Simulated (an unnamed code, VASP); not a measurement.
## Cross-check of CeAs2Pd2 between VASP and the unnamed code

Aim: how closely do two programs agree when they are given the same cell, functional and k mesh? The cell is taken from a series of runs on this material, whose earlier steps may have relaxed, scaled, displaced or heated it; both programs get it as it stands.

Method: plane waves, with VASP 6.6.1 beside it; PBEsol, DFT+U, in the unnamed code.

In doubt: a part-filled 4f shell, where there is one, can sit in one of many states, so energies may not be the lowest and differences between runs may mislead.

## (1) Set-up

The structure is tetragonal, space group I4/mmm (No. 139). The conventional cell has a = 4.268 Å, b = 4.268 Å, c = 10.292 Å, α = 90.00°, β = 90.00°, γ = 90.00°. Nearest to Ce lie 10 As at 3.25 to 3.94 Å and 8 Pd at 3.34 Å. Nearest to As lie 1 As at 2.41 Å and 4 Pd at 2.54 Å and 5 Ce at 3.25 to 3.94 Å. Nearest to Pd lie 4 As at 2.54 Å and 4 Pd at 3.02 Å and 4 Ce at 3.34 Å. Farther neighbours are not listed.

As a file:

```cif
data_structure
_symmetry_space_group_name_H-M 'I4/mmm'
_symmetry_Int_Tables_number 139
_cell_length_a 4.2680
_cell_length_b 4.2680
_cell_length_c 10.2920
_cell_angle_alpha 90.000
_cell_angle_beta 90.000
_cell_angle_gamma 90.000
_cell_volume 187.48
loop_
_atom_site_label
_atom_site_type_symbol
_atom_site_symmetry_multiplicity
_atom_site_Wyckoff_symbol
_atom_site_fract_x
_atom_site_fract_y
_atom_site_fract_z
_atom_site_occupancy
Ce1 Ce 2 a 0.00000 0.00000 0.00000 1
As1 As 4 e 0.00000 0.00000 0.61694 1
Pd1 Pd 4 d 0.00000 0.50000 0.75000 1
```

## (2) the unnamed code: relaxation of cell and atoms, PBEsol, DFT+U

The unnamed code runs on its default PAW (the set named soft_2) files.

The relaxed volume is the usual yardstick between codes: in a stiff, nearly cubic crystal its relative difference is about their pressure difference at one cell divided by the bulk modulus.

input.yaml reads:

```yaml
crystal:
  lattice:
    - [0.0, 4.268, 0.0]
    - [4.268, 0.0, 0.0]
    - [4.268, 4.268, -10.292]
  atoms:
    - { symbol: Ce, position: [0.0, 0.0, 0.0], spin: 1.0 }
    - { symbol: As, position: [0.616944, 0.616944, 0.383056] }
    - { symbol: As, position: [0.383056, 0.383056, 0.616944] }
    - { symbol: Pd, position: [0.25, 0.75, 0.75] }
    - { symbol: Pd, position: [0.75, 0.25, 0.75] }
    - { symbol: Ce, position: [0.0, 0.0, 0.5], spin: -1.0 }
    - { symbol: As, position: [0.616944, 0.616944, 0.883056] }
    - { symbol: As, position: [0.383056, 0.383056, 0.116944] }
    - { symbol: Pd, position: [0.25, 0.75, 0.25] }
    - { symbol: Pd, position: [0.75, 0.25, 0.25] }
kpoints:
  mp_grid: { grid: [6, 6, 6] }
hamiltonian:
  xc: pbesol
  hubbard:
    sites: [{ species: Ce, l: f, u_eff: 5.0 }]
    projectors: ortho-atomic
scf:
  occupations: { method: gaussian, width: 0.1 }
output:
  forces: true
  stress: true
  eigenvalues: true
  populations: true
magnetization:
  spin_polarized: true
relax:
  adjacent_minimum: "off"
  f_tol: 0.005
  max_steps: 60
  cell: { stress_tol: 0.03 }
```

Launch:

```console
dft run input.yaml --threads 4 --pin off --max-ram 16384MiB --backend cpu --events-out ev --progress --plain --runs-dir out
```

Numbers of over 12 decimals in the logs are rounded to 6 here.

The log of the run:

```text
Warning: this run starts from the given moments with a Hubbard term on the open 4f shell of Ce (site 0, from 0). Moments do not say which orbitals of that shell are filled, and this run does not search for that, so it can stay in a state far above the lowest one. Run a single point of this input first, which does where it tells open_shell_order_search, and continue from it (checkpoint.read)
Warning: this run starts from the given moments with a Hubbard term on the open 4f shell of Ce (site 5, from 0). Moments do not say which orbitals of that shell are filled, and this run does not search for that, so it can stay in a state far above the lowest one. Run a single point of this input first, which does where it tells open_shell_order_search, and continue from it (checkpoint.read)
band count auto-derived: 97, from the close of a first SCF at 95 (N_el = 156.0; filled up to band 78; 95 by the electrons, moments and atoms)
Engine: dft, aarch64-unknown-linux-gnu
Pseudopotentials: kind: paw
Pseudopotential: Ce, paw, valence charge 12, recommended cutoff 420 eV (normal), Ce.paw
Pseudopotential: As, paw, valence charge 15, recommended cutoff 420 eV (normal), As.paw
Pseudopotential: Pd, paw, valence charge 18, recommended cutoff 420 eV (normal), Pd.paw
Functional definition: PBEsol
  exchange = pbesol_x
  correlation = pbesol_c
Crystal: 10 atoms, lattice volume = 187.477 Å³
Basis set: ecut = 420 eV, 3651 PW (Γ), exchange–correlation on 60×60×160 points (8 copies of the dense FFT grid, shifted against one another)
Bands: 95, of which v1, the nominal top of the filled ones, is band 78 counted from 1 (77 counted from 0)
Symmetry: 16 space group operations
Space group: P4/mmm (ITA 123), of the structure as read, at distance tolerance 5.7e-5 Å
Magnetic group: BNS 123.350 (UNI 1010), of the structure as read, at distance tolerance 5.7e-5 Å
k-points: 40 of 216
Non-local potential: Ce, projectors of the file, l = 0: 3, l = 1: 2, l = 2: 2, l = 3: 3
Non-local potential: As, projectors of the file, l = 0: 2, l = 1: 2, l = 2: 3, l = 3: 1
Non-local potential: Pd, projectors of the file, l = 0: 2, l = 1: 2, l = 2: 2, l = 3: 1
PAW form: soft (Blöchl's): semilocal exchange-correlation on the pseudo side does not see the compensation charge
PAW frozen core: Ce, regenerated for the run's functional, and the local potential with it (the file was generated under x = pbe(κ = 0.804, μ = 0.219515), c = pbe(β = 0.066725))
PAW frozen core: As, regenerated for the run's functional, and the local potential with it (the file was generated under x = pbe(κ = 0.804, μ = 0.219515), c = pbe(β = 0.066725))
PAW frozen core: Pd, regenerated for the run's functional, and the local potential with it (the file was generated under x = pbe(κ = 0.804, μ = 0.219515), c = pbe(β = 0.066725))
PAW one-centre angular grid: Ce, 590 points (default); XC on 64 Gauss nodes
PAW one-centre angular grid: As, 590 points (default); XC on 64 Gauss nodes
PAW one-centre angular grid: Pd, 590 points (default); XC on 64 Gauss nodes
Initial density: superposition of atomic densities (chi_scale 0.1, normalization cell, long waves kept (reshape's long-wave potential 0.00 eV rms))
Starting moments: Σ|m| = 2 μB on 2 of 10 sites
Starting magnetic order: antiferromagnet; a translation exchanges its spin sublattices: spin-degenerate at every k-point
Initial wavefunctions: pseudopotential atomic-orbital guess
Functional: x = pbesol(κ = 0.804, μ = 0.123457), c = pbesol(β = 0.046)
SCF iter   1: F=—  HF=-59879.711931 eV  |F-HF|=—  |Δ(HF+E_count)|=         —  Δρ=1.42e-1 (↑1.42e-1 ↓1.42e-1)  dr2=2.30e2  dr2_m=2.38e-1  M=0.000 μB ∫|m|=1.064 μB  β_m=0.30  ethr=3.10e-3  ⟨swp⟩=6.0  Hψ=13025  notcnv=0
preconditioner: auto → Kerker (q_TF=auto, 2.646 Å⁻¹)  [metal: Δε(μ)=0.024 eV  Ē_g=8.354 eV  σ=0.100 eV  W_gap=0.14  n_scr=56 (ndim 8)  ℏωp=24.3 eV  f_vac=0.001  D(μ)=7.83/eV (n_scr^D=56)]
spin=Collinear: Kerker preconditioning applied to the charge; magnetization (m = ρ↑ − ρ↓) channel mixes plain (no charge-response kernel on spin).
SCF iter   2: F=—  HF=-59855.874239 eV  |F-HF|=—  |Δ(HF+E_count)|=    2.38e1  Δρ=5.46e-2 (↑5.46e-2 ↓5.46e-2)  dr2=1.40e1  dr2_m=2.08e-1  M=0.000 μB ∫|m|=0.424 μB  β_m=0.30  ethr=3.10e-3  ⟨swp⟩=4.0  Hψ=9267  notcnv=0  defer=317
SCF iter   3: F=—  HF=-59852.649198 eV  |F-HF|=—  |Δ(HF+E_count)|=    3.23e0  Δρ=3.00e-2 (↑3.00e-2 ↓3.00e-2)  dr2=3.96e0  dr2_m=1.20e-1  M=0.000 μB ∫|m|=0.839 μB  β_m=0.30  ethr=3.10e-3  ⟨swp⟩=4.7  Hψ=7911  notcnv=0  defer=349
SCF iter   4: F=—  HF=-59853.604089 eV  |F-HF|=—  |Δ(HF+E_count)|=   9.55e-1  Δρ=1.12e-1 (↑1.12e-1 ↓1.12e-1)  dr2=6.48e1  dr2_m=1.13e1  M=0.000 μB ∫|m|=4.688 μB  β_m=1.00  ethr=2.54e-3  ⟨swp⟩=6.1  Hψ=11932  notcnv=0  defer=122
[...]
basis re-selected at this cell: Δ(F+E_penalty+E_count) = -1.574e-4 eV, ΔP = -0.000 GPa vs the last step (what re-selecting the basis moved, of the pressure what is left beyond the Pulay correction that the steps carried, after the strain that the cell walked since its last selection, with what the two solves' SCF thresholds leave and, on support functions, any second-order correction that the steps lacked; it is no m [...]
SCF converged after 8 iterations
Magnetization: 0.0000 μB (78.0000 up, 78.0000 down)
Absolute magnetization: 2.5353 μB (∫|ρ↑−ρ↓|, with the PAW one-centre terms)
Spin contamination: 1.1170 ħ² per cell (⟨S²⟩ above its minimum at these occupations)
Per-site moments (μB) at R_I (Å): [(1.105314, 1.351040), (0.00865059, 1.030612), (0.00865059, 1.030612), (-1.919021715277398e-17, 1.037348), (-7.231020595446149e-17, 1.037348), (-1.105314, 1.351040), (-0.00865059, 1.030612), (-0.00865059, 1.030612), (-9.714172540167567e-18, 1.037348), (5.623594011886659e-17, 1.037348)]
Free energy (F): -59853.269304 eV
Harris-Foulkes:  -59853.269304 eV  (|F-HF|=2.91e-11)
Internal energy: -59853.211219 eV  (E = F + TS)
E sigma→0 (E₀):  -59853.240262 eV
Entropy (-TS):   -0.058085 eV (-5.808 meV/atom)
Fermi energy:    16.257357 eV
--- Per-component energies (eV) ---
  E_band       = -1447.000742
  E_kinetic    = 3211.824559
  E_local      = -16809.856884  (includes V_loc(G=0)·N_el)
  E_nonlocal   = -1854.051401
  E_hartree    = 8004.463537
  E_xc         = -1429.981499
  E_vxc        = -1657.938342  (∫ρ·V_xc dr)
  E_hubbard    = 2.803891  (on-site DFT+U / exact-exchange correction)
  E_vhub       = -0.338444  (the Hubbard potential's part of the band-sum identity)
  E_paw        = -32704.707298  (= ΣΔE_a)
  E_vpaw       = -345.568285  (= ΣTr[D̂ρ^β])
  E_aug_tail   = 0.000882  (compensation charges beyond the density's cutoff)
  E_ewald      = -18279.235409
  E_core_change = 5.528402  (= ΣΔE_core)
  E_smearing   = -0.058085  (= −TS)
  E_closure    = 0.000000  (closes the sum)
  Σ components = -59853.269304   (vs F -59853.269304, Δ=0.00e0)
--- Forces (eV/Å), atoms counted from 1 ---
  atom   1  Ce    -0.00000000     0.00000000     0.00000000
  atom   2  As     0.00000000     0.00000000     0.00025530
  atom   3  As     0.00000000     0.00000000    -0.00025530
  atom   4  Pd     0.00000000     0.00000000    -0.00000000
  atom   5  Pd     0.00000000     0.00000000    -0.00000000
  atom   6  Ce     0.00000000    -0.00000000     0.00000000
  atom   7  As     0.00000000     0.00000000     0.00025530
  atom   8  As     0.00000000     0.00000000    -0.00025530
  atom   9  Pd     0.00000000     0.00000000     0.00000000
  atom  10  Pd     0.00000000     0.00000000     0.00000000
  max |Σ_I F_I| component: 1.39e-17 eV/Å
--- Stress (GPa, compression-positive) ---
       -0.001453       0.000000       0.000000
        0.000000      -0.001453       0.000000
        0.000000       0.000000       0.006323
  P = ⅓ Tr σ = 0.0011 GPa (0.011 kbar)
--- Band table (eV; the first three rows and the last of 80) ---
  k-point 0 ↑: bands = [... 74 lower, 15.3190, 15.8145, 15.8145, 16.5266, 16.7497, 16.8931, 16.8931, 18.2523, ... 15 higher]
  k-point 1 ↑: bands = [... 74 lower, 15.4200, 15.8524, 15.8524, 16.4578, 16.9394, 16.9394, 17.1659, 18.2171, ... 15 higher]
  k-point 2 ↑: bands = [... 74 lower, 15.6712, 15.9262, 15.9262, 16.2644, 17.0854, 17.0854, 17.7720, 17.8667, ... 15 higher]
  k-point 39 ↓: bands = [... 74 lower, 15.2233, 15.2233, 15.2235, 15.2235, 16.1838, 16.1838, 16.5129, 16.5405, ... 15 higher]
Occupation matrices written to <dir>
--- Relaxed structure (5 steps of the walk, 5 accepted, 1 SCFs on fresh bases) ---
  F+E_penalty+E_count = -59853.26930407 eV   max|allowed force component| = 2.553e-4 eV/Å   (the final SCF, on the basis selected at the relaxed cell)
  cell:  # Å, volume = 188.3656 Å³
    - [0.0, 4.281748, 0.0]
    - [4.281748, 0.0, 0.0]
    - [4.281748, 4.281748, -10.274469]
  atoms:
    - { symbol: Ce, position: [0, 0, 0] }
    - { symbol: As, position: [0.621586, 0.621586, 0.378414] }
    - { symbol: As, position: [0.378414, 0.378414, 0.621586] }
    - { symbol: Pd, position: [0.250000, 0.75, 0.750000] }
    - { symbol: Pd, position: [0.75, 0.250000, 0.750000] }
    - { symbol: Ce, position: [0, 0, 0.5] }
    - { symbol: As, position: [0.621586, 0.621586, 0.878414] }
    - { symbol: As, position: [0.378414, 0.378414, 0.121586] }
    - { symbol: Pd, position: [0.250000, 0.75, 0.250000] }
    - { symbol: Pd, position: [0.75, 0.250000, 0.250000] }
--- Löwdin populations: 10 sites ---
  site symbol       q [e]    m [muB]
     0     Ce     12.0209     1.2022
     1     As     15.4677     0.0209
     2     As     15.4677     0.0209
     3     Pd     17.2919    -0.0000
     4     Pd     17.2919    -0.0000
     5     Ce     12.0209    -1.2022
     6     As     15.4677    -0.0209
     7     As     15.4677    -0.0209
     8     Pd     17.2919    -0.0000
     9     Pd     17.2919    -0.0000
  spilling = 0.005897 (of n_electrons = 156.000000)
```

Wall time 2.3 min (4 threads of Arm Neoverse V2, shared host); peak memory 1.7 GiB.

(Part 1 of 2 ends here.)

[Lines on the potential files, build, host, timing and source positions are cut from VASP's logs without a mark.]

[Logs are printed without paths, hosts, clocks, repeated set-up lines and the standing remarks that a program may print on its own settings, such as how far it seeks lower states.]

[Hosts, paths, dates, database ids (printed as entryN), source tags and the programs' standing remarks are cut or masked in the printed files.]

[VASP runs that did not converge can be left out without a line of their own.]
